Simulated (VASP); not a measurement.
# K2Au2F7 (a cell with a defect): single point with PBE

The system is K2Au2F7 (a cell with a defect).

```xyz
11
Lattice="0.0000 5.9434 0.0000 5.9434 0.0000 0.0000 2.9717 2.9717 -5.6458" Properties=species:S:1:pos:R:3 pbc="T T T"
F     4.9257    3.9392   -4.3517
F     7.8043    4.8233   -4.5120
F     6.9200    7.8884   -4.3506
F     4.0028    4.9415   -1.3714
F     4.0551    1.0737   -3.6981
F     1.9805    1.0205   -1.3725
F     1.1679    4.1299   -1.1312
K     2.8438    3.0923   -2.8590
K     6.0735    5.8056   -2.8590
Au    0.1105    3.0726    0.1627
Au    2.9664   -0.0152   -0.0431
```

```
Program                : VASP 6.6.1
Task                   : single point
Functional             : PBE
Potentials or basis    : VASP PAW PBE potentials, release 64 (F, K_sv, Au)
Cutoff                 : 520 eV
k mesh                 : 3 × 3 × 3
Occupations            : gaussian, width 0.1 eV
Spin                   : no spin polarisation
Dipole correction      : no
Further INCAR settings : ALGO = Fast; EDIFF = 1e-06; NBANDS = 56
```

- Pressure: 2.9 GPa
- Largest force: 0.724 eV/Å
- Band gap on the k mesh: none (metal or under the smearing width)

Forces in eV/Å, atoms in the order of the input:
```
F   -0.048  0.042  0.179
F    0.011  0.010  0.125
F    0.043 -0.048  0.179
F    0.087 -0.008 -0.069
F   -0.292 -0.292 -0.595
F   -0.008  0.087 -0.069
F    0.083  0.083 -0.044
K    0.092 -0.047  0.053
K   -0.047  0.092  0.053
Au   0.074  0.075  0.165
Au   0.006  0.007  0.022
```

Stress tensor (GPa, compression positive):
```
 3.09  0.12 -0.61
 0.12  3.08 -0.61
-0.61 -0.61  2.44
```

Levels at points of the mesh, in eV from the Fermi level:
| k point | band 41 | band 42 | band 43 | band 44 | band 45 | band 46 | band 47 | band 48 |
| --- | --- | --- | --- | --- | --- | --- | --- | --- |
| (0.00, 0.00, 0.00) | -1.32 | -0.92 | -0.88 | -0.67 | -0.06 | 1.35 | 3.33 | 6.27 |

Wall time 3.7 min on 1 thread of Intel(R) Xeon(R) Platinum 8488C (Sapphire Rapids), on a shared host, peak memory 0.42 GiB.

Caveat: the k mesh is coarse (spacing up to 0.40 Å⁻¹), so the values aren't converged; an odd number of electrons without spin polarisation forces a metal; a magnetic or distorted state may lie lower. Spin-orbit coupling is left out, which matters for the levels of Au.
